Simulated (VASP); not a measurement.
# Shielding tensors and field gradients of Na2SO4, part 2 of 3

Wanted: the shieldings and field gradients at the nuclei of Na2SO4. The cell has space group Cmcm. The start is a cell from a database of measured crystal structures.

VASP 6.6.1, plane waves and PAW; the level of theory is named at each step.

So far. Step 2 (Ground state): The cell has a gap of 4.72 eV on this mesh and a pressure of -8.1 GPa, which holds the misfit of the given cell and coordinates with this functional, and any error of cutoff, mesh and data sets. Forces of up to 1.9 eV/Å remain in these settings, which points to faulty coordinates in the entry.

The database entry behind the starting cell is an old determination (1940), so it need not match the best structure at ambient conditions.

## 3. Shielding tensors

This step: chemical shifts by linear response (GIPAW), LDA; plane waves and PAW (S, Na_pv, O) (VASP 6.6.1).

LCHIMAG computes the induced currents by linear response. It needs tightly converged orbitals and a cutoff well above the default; LEFG adds the field gradients at no cost.

Input file INCAR:

```
SYSTEM = Na2SO4
PREC = Accurate
ENCUT = 520
EDIFF = 1E-08
NELM = 100
ISMEAR = 0
SIGMA = 0.01
LREAL = Auto
ALGO = Normal
GGA = CA
NBANDS = 58
LWAVE = .FALSE.
LCHARG = .FALSE.
KPAR = 8
LCHIMAG = .TRUE.
LEFG = .TRUE.
DQ = 0.001
ICHIBARE = 1
LNMR_SYM_RED = .TRUE.
```

Input file POSCAR:

```
Na2SO4
1.0
    2.7950000000     -4.4650000000      0.0000000000
    2.7950000000      4.4650000000      0.0000000000
    0.0000000000      0.0000000000      6.9800000000
S Na O
2 4 8
Direct
    0.8470000000      0.1530000000      0.7500000000
    0.1530000000      0.8470000000      0.2500000000
    0.5000000000      0.5000000000      0.5000000000
    0.5000000000      0.5000000000      0.0000000000
    0.1850000000      0.8150000000      0.7500000000
    0.8150000000      0.1850000000      0.2500000000
    0.2500000000      0.7500000000      0.4280000000
    0.7500000000      0.2500000000      0.9280000000
    0.7500000000      0.2500000000      0.5720000000
    0.2500000000      0.7500000000      0.0720000000
    0.2730000000      0.1670000000      0.2500000000
    0.7270000000      0.8330000000      0.7500000000
    0.1670000000      0.2730000000      0.7500000000
    0.8330000000      0.7270000000      0.2500000000
```

Input file KPOINTS:

```
Automatic mesh
0
Gamma
4 4 4
0 0 0
```

The projector-augmented-wave data sets are S, Na_pv and O (LDA family, release 64).

Started as:

```bash
> mpirun -np 8 vasp_std
```

What it wrote:

```text
[banner, memory and clock lines left out]
running    8 mpi-ranks, on    1 nodes
 distrk:  each k-point on    1 cores,    8 groups
 distr:  one band on    1 cores,    1 groups

 POSCAR found type information on POSCAR S NaO
 POSCAR found :  3 types and      14 ions
|                                                                             |
|           W    W    AA    RRRRR   N    N  II  N    N   GGGG   !!!           |
|           W    W   A  A   R    R  NN   N  II  NN   N  G    G  !!!           |
|           W    W  A    A  R    R  N N  N  II  N N  N  G       !!!           |
|           W WW W  AAAAAA  RRRRR   N  N N  II  N  N N  G  GGG   !            |
|           WW  WW  A    A  R   R   N   NN  II  N   NN  G    G                |
|           W    W  A    A  R    R  N    N  II  N    N   GGGG   !!!           |
|                                                                             |
|     For optimal performance we recommend to set                             |
|       NCORE = 2 up to number-of-cores-per-socket                            |
|     NCORE specifies how many cores store one orbital (NPAR=cpu/NCORE).      |
|     This setting can greatly improve the performance of VASP for DFT.       |
|     The default, NCORE=1 might be grossly inefficient on modern             |
|     multi-core architectures or massively parallel machines. Do your        |
|     Unfortunately you need to use the default for GW and RPA                |
|     calculations (for HF NCORE is supported but not extensively tested      |
|     yet).                                                                   |
|                                                                             |

 LDA part: xc-table for (Slater(with rela. corr.)+CA(PZ))
 , standard interpolation
 POSCAR, INCAR and KPOINTS ok, starting setup
 FFT: planning ... GRIDC
 FFT: planning ... GRID_SOFT
 FFT: planning ... GRID
 WAVECAR not read
 entering main loop
       N       E                     dE             d eps       ncg     rms          rms(c)
DAV:   1     0.108939426761E+04    0.10894E+04   -0.44262E+04  2436   0.171E+03
DAV:   2     0.554234169976E+02   -0.10340E+04   -0.97912E+03  2780   0.474E+02
DAV:   3    -0.912672005581E+02   -0.14669E+03   -0.14445E+03  2646   0.190E+02
DAV:   4    -0.983320720438E+02   -0.70649E+01   -0.69710E+01  3166   0.442E+01
DAV:   5    -0.985338498661E+02   -0.20178E+00   -0.20061E+00  3056   0.756E+00    0.550E+01
DAV:   6    -0.867913092928E+02    0.11743E+02   -0.37607E+01  3498   0.363E+01    0.218E+01
DAV:   7    -0.870111182968E+02   -0.21981E+00   -0.49566E+00  3096   0.960E+00    0.112E+01
DAV:   8    -0.869264379027E+02    0.84680E-01   -0.28057E-01  3176   0.290E+00    0.173E+00
DAV:   9    -0.869167620932E+02    0.96758E-02   -0.46340E-02  2968   0.111E+00    0.100E+00
DAV:  10    -0.869165937123E+02    0.16838E-03   -0.32533E-03  3014   0.299E-01    0.261E-01
DAV:  11    -0.869164864281E+02    0.10728E-03   -0.84357E-04  3016   0.144E-01    0.411E-02
DAV:  12    -0.869164887573E+02   -0.23292E-05   -0.61535E-05  2998   0.473E-02    0.446E-02
DAV:  13    -0.869164887319E+02    0.25451E-07   -0.44212E-06  3040   0.110E-02    0.267E-02
DAV:  14    -0.869164885529E+02    0.17896E-06   -0.15777E-06  3406   0.806E-03    0.330E-03
DAV:  15    -0.869164885126E+02    0.40307E-07   -0.17727E-07  3048   0.285E-03    0.421E-03
DAV:  16    -0.869164884956E+02    0.17040E-07   -0.87515E-08  2894   0.168E-03    0.133E-03
DAV:  17    -0.869164884959E+02   -0.28740E-09   -0.57807E-09  1482   0.404E-04
ion   1
     0.0000000     0.0000000     0.0000000     0.2425589     0.0000000    -0.1572027
     0.0000369     0.0000000     0.0000000     0.2425589     0.0000000    -0.1572027
     0.0000508     0.0000000     0.0000000     0.2425589     0.0000000    -0.1572027
     0.0000700     0.0000000     0.0000000     0.2425589     0.0000000    -0.1572027
     0.0000964     0.0000000     0.0000000     0.2425589     0.0000000    -0.1572027

     0.0000000     0.0000000     0.0000000     1.7654588     0.0000000     0.7024893
     0.0000369     0.0000000     0.0000000     1.7654543     0.0000000     0.7024865
     0.0000508     0.0000000     0.0000000     1.7654516     0.0000000     0.7024848
     0.0000700     0.0000000     0.0000000     1.7654470     0.0000000     0.7024821
     0.0000964     0.0000000     0.0000000     1.7654395     0.0000000     0.7024775

ion   2
     0.0000000     0.0000000    -0.0000000     0.2425589     0.0000000    -0.1572027
     0.0000369     0.0000000    -0.0000000     0.2425589     0.0000000    -0.1572027
     0.0000508     0.0000000    -0.0000000     0.2425589     0.0000000    -0.1572027
     0.0000700     0.0000000    -0.0000000     0.2425589     0.0000000    -0.1572027
     0.0000964     0.0000000    -0.0000000     0.2425589     0.0000000    -0.1572027

     0.0000000     0.0000000    -0.0000000     1.7654588     0.0000000     0.7024893
     0.0000369     0.0000000    -0.0000000     1.7654543     0.0000000     0.7024865
     0.0000508     0.0000000    -0.0000000     1.7654516     0.0000000     0.7024848
     0.0000700     0.0000000    -0.0000000     1.7654470     0.0000000     0.7024821
     0.0000964     0.0000000    -0.0000000     1.7654395     0.0000000     0.7024775

ion   3
     0.0000000     0.0000000    -0.0261518    -0.0336889     0.0000000    -0.0845481
     0.0000330     0.0000000    -0.0261518    -0.0336889     0.0000000    -0.0845481
     0.0000455     0.0000000    -0.0261518    -0.0336889     0.0000000    -0.0845481
     0.0000627     0.0000000    -0.0261518    -0.0336889     0.0000000    -0.0845481
     0.0000863     0.0000000    -0.0261518    -0.0336889     0.0000000    -0.0845481

     0.0000000     0.0000000    -1.5082516    -1.9257263     0.0000000    -3.9973441
     0.0000330     0.0000000    -1.5082504    -1.9257248     0.0000000    -3.9973410
     0.0000455     0.0000000    -1.5082496    -1.9257238     0.0000000    -3.9973390
     0.0000627     0.0000000    -1.5082484    -1.9257222     0.0000000    -3.9973356
     0.0000863     0.0000000    -1.5082462    -1.9257195     0.0000000    -3.9973300

ion   4
     0.0000000     0.0000000     0.0261518    -0.0336889     0.0000000    -0.0845481
     0.0000330     0.0000000     0.0261518    -0.0336889     0.0000000    -0.0845481
     0.0000455     0.0000000     0.0261518    -0.0336889     0.0000000    -0.0845481
     0.0000627     0.0000000     0.0261518    -0.0336889     0.0000000    -0.0845481
     0.0000863     0.0000000     0.0261518    -0.0336889     0.0000000    -0.0845481

     0.0000000     0.0000000     1.5082516    -1.9257263     0.0000000    -3.9973441
     0.0000330     0.0000000     1.5082504    -1.9257248     0.0000000    -3.9973410
[...]
RMM:   1    -0.261676577265E+03   -0.26168E+03   -0.11838E+03  3711   0.103E+02
RMM:   2    -0.273876689926E+03   -0.12200E+02   -0.55565E+01  4437   0.238E+01
RMM:   3    -0.274914129919E+03   -0.10374E+01   -0.31048E+00  4492   0.720E+00
RMM:   4    -0.274996271903E+03   -0.82142E-01   -0.30625E-01  4709   0.166E+00
RMM:   5    -0.275001596677E+03   -0.53248E-02   -0.98964E-03  4511   0.354E-01
RMM:   6    -0.275001914153E+03   -0.31748E-03   -0.10524E-03  4776   0.916E-02
RMM:   7    -0.275001951454E+03   -0.37301E-04   -0.98508E-05  4502   0.243E-02
RMM:   8    -0.275001955315E+03   -0.38605E-05   -0.11128E-05  4720   0.758E-03
RMM:   9    -0.275001955830E+03   -0.51527E-06   -0.14819E-06  3675   0.231E-03
RMM:  10    -0.275001955891E+03   -0.60848E-07   -0.15400E-07  2948   0.801E-04
RMM:  11    -0.275001955899E+03   -0.81303E-08   -0.24367E-08  2191   0.342E-04
BDIR= 3  IDIR= 1  IQ=  0
DAV:   1    -0.182527322688E+04   -0.18253E+04   -0.36067E-09  1398   0.438E-04
DAV:   2    -0.182527322688E+04   -0.16007E-09   -0.14773E-09  1352   0.243E-04
       N       E                     dE             d eps       ncg     rms
RMM:   1    -0.261664203574E+03   -0.26166E+03   -0.11836E+03  3711   0.103E+02
RMM:   2    -0.273860745925E+03   -0.12197E+02   -0.55539E+01  4435   0.238E+01
RMM:   3    -0.274897913027E+03   -0.10372E+01   -0.31059E+00  4494   0.720E+00
RMM:   4    -0.274979775832E+03   -0.81863E-01   -0.30470E-01  4708   0.166E+00
RMM:   5    -0.274985076460E+03   -0.53006E-02   -0.98899E-03  4502   0.354E-01
RMM:   6    -0.274985393118E+03   -0.31666E-03   -0.10482E-03  4767   0.914E-02
RMM:   7    -0.274985430294E+03   -0.37176E-04   -0.98367E-05  4492   0.242E-02
RMM:   8    -0.274985434144E+03   -0.38506E-05   -0.11079E-05  4685   0.756E-03
RMM:   9    -0.274985434658E+03   -0.51423E-06   -0.14798E-06  3647   0.231E-03
RMM:  10    -0.274985434719E+03   -0.60708E-07   -0.15353E-07  2924   0.800E-04
RMM:  11    -0.274985434727E+03   -0.81134E-08   -0.24325E-08  2188   0.342E-04
BDIR= 3  IDIR= 1  IQ=  1
DAV:   1    -0.182527625023E+04   -0.18253E+04   -0.79313E-02  2702   0.114E+00
DAV:   2    -0.182527663394E+04   -0.38371E-03   -0.38371E-03  2932   0.284E-01
DAV:   3    -0.182527664171E+04   -0.77685E-05   -0.77685E-05  3216   0.454E-02
DAV:   4    -0.182527664193E+04   -0.22251E-06   -0.22246E-06  3028   0.681E-03
DAV:   5    -0.182527664195E+04   -0.12024E-07   -0.12170E-07  2832   0.160E-03
DAV:   6    -0.182527664195E+04   -0.34879E-09   -0.32370E-09  1904   0.270E-04
       N       E                     dE             d eps       ncg     rms
RMM:   1    -0.261652798573E+03   -0.26165E+03   -0.11836E+03  3711   0.103E+02
RMM:   2    -0.273843577359E+03   -0.12191E+02   -0.55506E+01  4437   0.238E+01
RMM:   3    -0.274880077174E+03   -0.10365E+01   -0.31049E+00  4493   0.720E+00
RMM:   4    -0.274961859698E+03   -0.81783E-01   -0.30434E-01  4708   0.166E+00
RMM:   5    -0.274967152707E+03   -0.52930E-02   -0.98783E-03  4512   0.354E-01
RMM:   6    -0.274967468516E+03   -0.31581E-03   -0.10447E-03  4774   0.913E-02
RMM:   7    -0.274967505653E+03   -0.37137E-04   -0.98244E-05  4503   0.242E-02
RMM:   8    -0.274967509498E+03   -0.38450E-05   -0.11071E-05  4718   0.756E-03
RMM:   9    -0.274967510012E+03   -0.51360E-06   -0.14784E-06  3678   0.231E-03
RMM:  10    -0.274967510073E+03   -0.60618E-07   -0.15328E-07  2946   0.800E-04
RMM:  11    -0.274967510081E+03   -0.80957E-08   -0.24275E-08  2192   0.342E-04
BDIR= 3  IDIR= 2  IQ= -1
DAV:   1    -0.182527105642E+04   -0.18253E+04   -0.78015E-02  2796   0.114E+00
DAV:   2    -0.182527144014E+04   -0.38372E-03   -0.38372E-03  2878   0.289E-01
DAV:   3    -0.182527144834E+04   -0.81903E-05   -0.81903E-05  3350   0.468E-02
DAV:   4    -0.182527144849E+04   -0.15474E-06   -0.15478E-06  2892   0.560E-03
DAV:   5    -0.182527144850E+04   -0.78953E-08   -0.77592E-08  2730   0.130E-03
       N       E                     dE             d eps       ncg     rms
RMM:   1    -0.262901631148E+03   -0.26290E+03   -0.12482E+03  3683   0.102E+02
RMM:   2    -0.274341400757E+03   -0.11440E+02   -0.51211E+01  4417   0.224E+01
RMM:   3    -0.275212412685E+03   -0.87101E+00   -0.28422E+00  4462   0.671E+00
RMM:   4    -0.275277951113E+03   -0.65538E-01   -0.23122E-01  4674   0.153E+00
RMM:   5    -0.275282474853E+03   -0.45237E-02   -0.97741E-03  4486   0.319E-01
RMM:   6    -0.275282791635E+03   -0.31678E-03   -0.10611E-03  4741   0.840E-02
RMM:   7    -0.275282830016E+03   -0.38381E-04   -0.10001E-04  4476   0.222E-02
RMM:   8    -0.275282833891E+03   -0.38753E-05   -0.10734E-05  4594   0.690E-03
RMM:   9    -0.275282834431E+03   -0.53968E-06   -0.15503E-06  3553   0.211E-03
RMM:  10    -0.275282834495E+03   -0.63881E-07   -0.15627E-07  2821   0.731E-04
RMM:  11    -0.275282834503E+03   -0.78168E-08   -0.23479E-08  2070   0.314E-04
BDIR= 3  IDIR= 2  IQ=  0
DAV:   1    -0.182527322688E+04   -0.18253E+04   -0.36040E-09  1398   0.438E-04
DAV:   2    -0.182527322688E+04   -0.39836E-09   -0.14730E-09  1352   0.243E-04
       N       E                     dE             d eps       ncg     rms
RMM:   1    -0.262899321500E+03   -0.26290E+03   -0.12482E+03  3684   0.102E+02
RMM:   2    -0.274335426910E+03   -0.11436E+02   -0.51183E+01  4416   0.224E+01
RMM:   3    -0.275207717828E+03   -0.87229E+00   -0.28477E+00  4462   0.671E+00
RMM:   4    -0.275273402077E+03   -0.65684E-01   -0.23169E-01  4675   0.153E+00
RMM:   5    -0.275277943011E+03   -0.45409E-02   -0.97976E-03  4485   0.318E-01
RMM:   6    -0.275278261852E+03   -0.31884E-03   -0.10666E-03  4740   0.841E-02
RMM:   7    -0.275278300555E+03   -0.38703E-04   -0.10103E-04  4460   0.222E-02
RMM:   8    -0.275278304472E+03   -0.39171E-05   -0.10836E-05  4572   0.691E-03
RMM:   9    -0.275278305017E+03   -0.54505E-06   -0.15693E-06  3558   0.212E-03
RMM:  10    -0.275278305081E+03   -0.64640E-07   -0.15798E-07  2811   0.733E-04
RMM:  11    -0.275278305089E+03   -0.78996E-08   -0.23792E-08  2069   0.315E-04
BDIR= 3  IDIR= 2  IQ=  1
DAV:   1    -0.182527461288E+04   -0.18253E+04   -0.78015E-02  2798   0.114E+00
DAV:   2    -0.182527499652E+04   -0.38364E-03   -0.38364E-03  2854   0.289E-01
DAV:   3    -0.182527500473E+04   -0.82154E-05   -0.82152E-05  3344   0.470E-02
DAV:   4    -0.182527500490E+04   -0.16149E-06   -0.16154E-06  2892   0.574E-03
DAV:   5    -0.182527500490E+04   -0.81955E-08   -0.80708E-08  2764   0.133E-03
       N       E                     dE             d eps       ncg     rms
RMM:   1    -0.262900265531E+03   -0.26290E+03   -0.12482E+03  3685   0.102E+02
RMM:   2    -0.274330841182E+03   -0.11431E+02   -0.51159E+01  4418   0.224E+01
RMM:   3    -0.275201995146E+03   -0.87115E+00   -0.28443E+00  4464   0.670E+00
RMM:   4    -0.275267488701E+03   -0.65494E-01   -0.22990E-01  4674   0.152E+00
RMM:   5    -0.275272016493E+03   -0.45278E-02   -0.97789E-03  4488   0.318E-01
RMM:   6    -0.275272333747E+03   -0.31725E-03   -0.10528E-03  4740   0.835E-02
RMM:   7    -0.275272373109E+03   -0.39362E-04   -0.10333E-04  4478   0.224E-02
RMM:   8    -0.275272377112E+03   -0.40029E-05   -0.11008E-05  4592   0.697E-03
RMM:   9    -0.275272377671E+03   -0.55946E-06   -0.16087E-06  3555   0.215E-03
RMM:  10    -0.275272377737E+03   -0.66190E-07   -0.16063E-07  2824   0.745E-04
RMM:  11    -0.275272377746E+03   -0.80919E-08   -0.24362E-08  2070   0.318E-04
       N       E                     dE             d eps       ncg     rms
RLQ:   1    -0.578004325944E+01   -0.57800E+01   -0.20906E+02  3374   0.738E+01
RLQ:   2    -0.612359724984E+01   -0.34355E+00   -0.57767E-01  4237   0.214E+00
RLQ:   3    -0.614729206580E+01   -0.23695E-01   -0.72779E-02  4572   0.641E-01
RLQ:   4    -0.614893222488E+01   -0.16402E-02   -0.25019E-03  4467   0.136E-01
RLQ:   5    -0.614903490404E+01   -0.10268E-03   -0.35349E-04  4608   0.416E-02
RLQ:   6    -0.614904456589E+01   -0.96619E-05   -0.18718E-05  4377   0.105E-02
RLQ:   7    -0.614904531545E+01   -0.74957E-06   -0.25190E-06  4161   0.332E-03
RLQ:   8    -0.614904538983E+01   -0.74380E-07   -0.16733E-07  3310   0.902E-04
RLQ:   9    -0.614904539714E+01   -0.73112E-08   -0.20986E-08  2318   0.340E-04
```

Elapsed: 32 min, on 8 MPI ranks of AMD EPYC 7R43, shared host; peak memory 7.5 GiB.

(Part 2 of 3 ends here.)

[Lines on the potential files, build, host, timing and source positions are cut from VASP's logs without a mark.]

[Logs are printed without paths, hosts, clocks, repeated set-up lines and the standing remarks that a program may print on its own settings, such as how far it seeks lower states.]

[Hosts, paths, dates, database ids (printed as entryN), source tags and the programs' standing remarks are cut or masked in the printed files.]
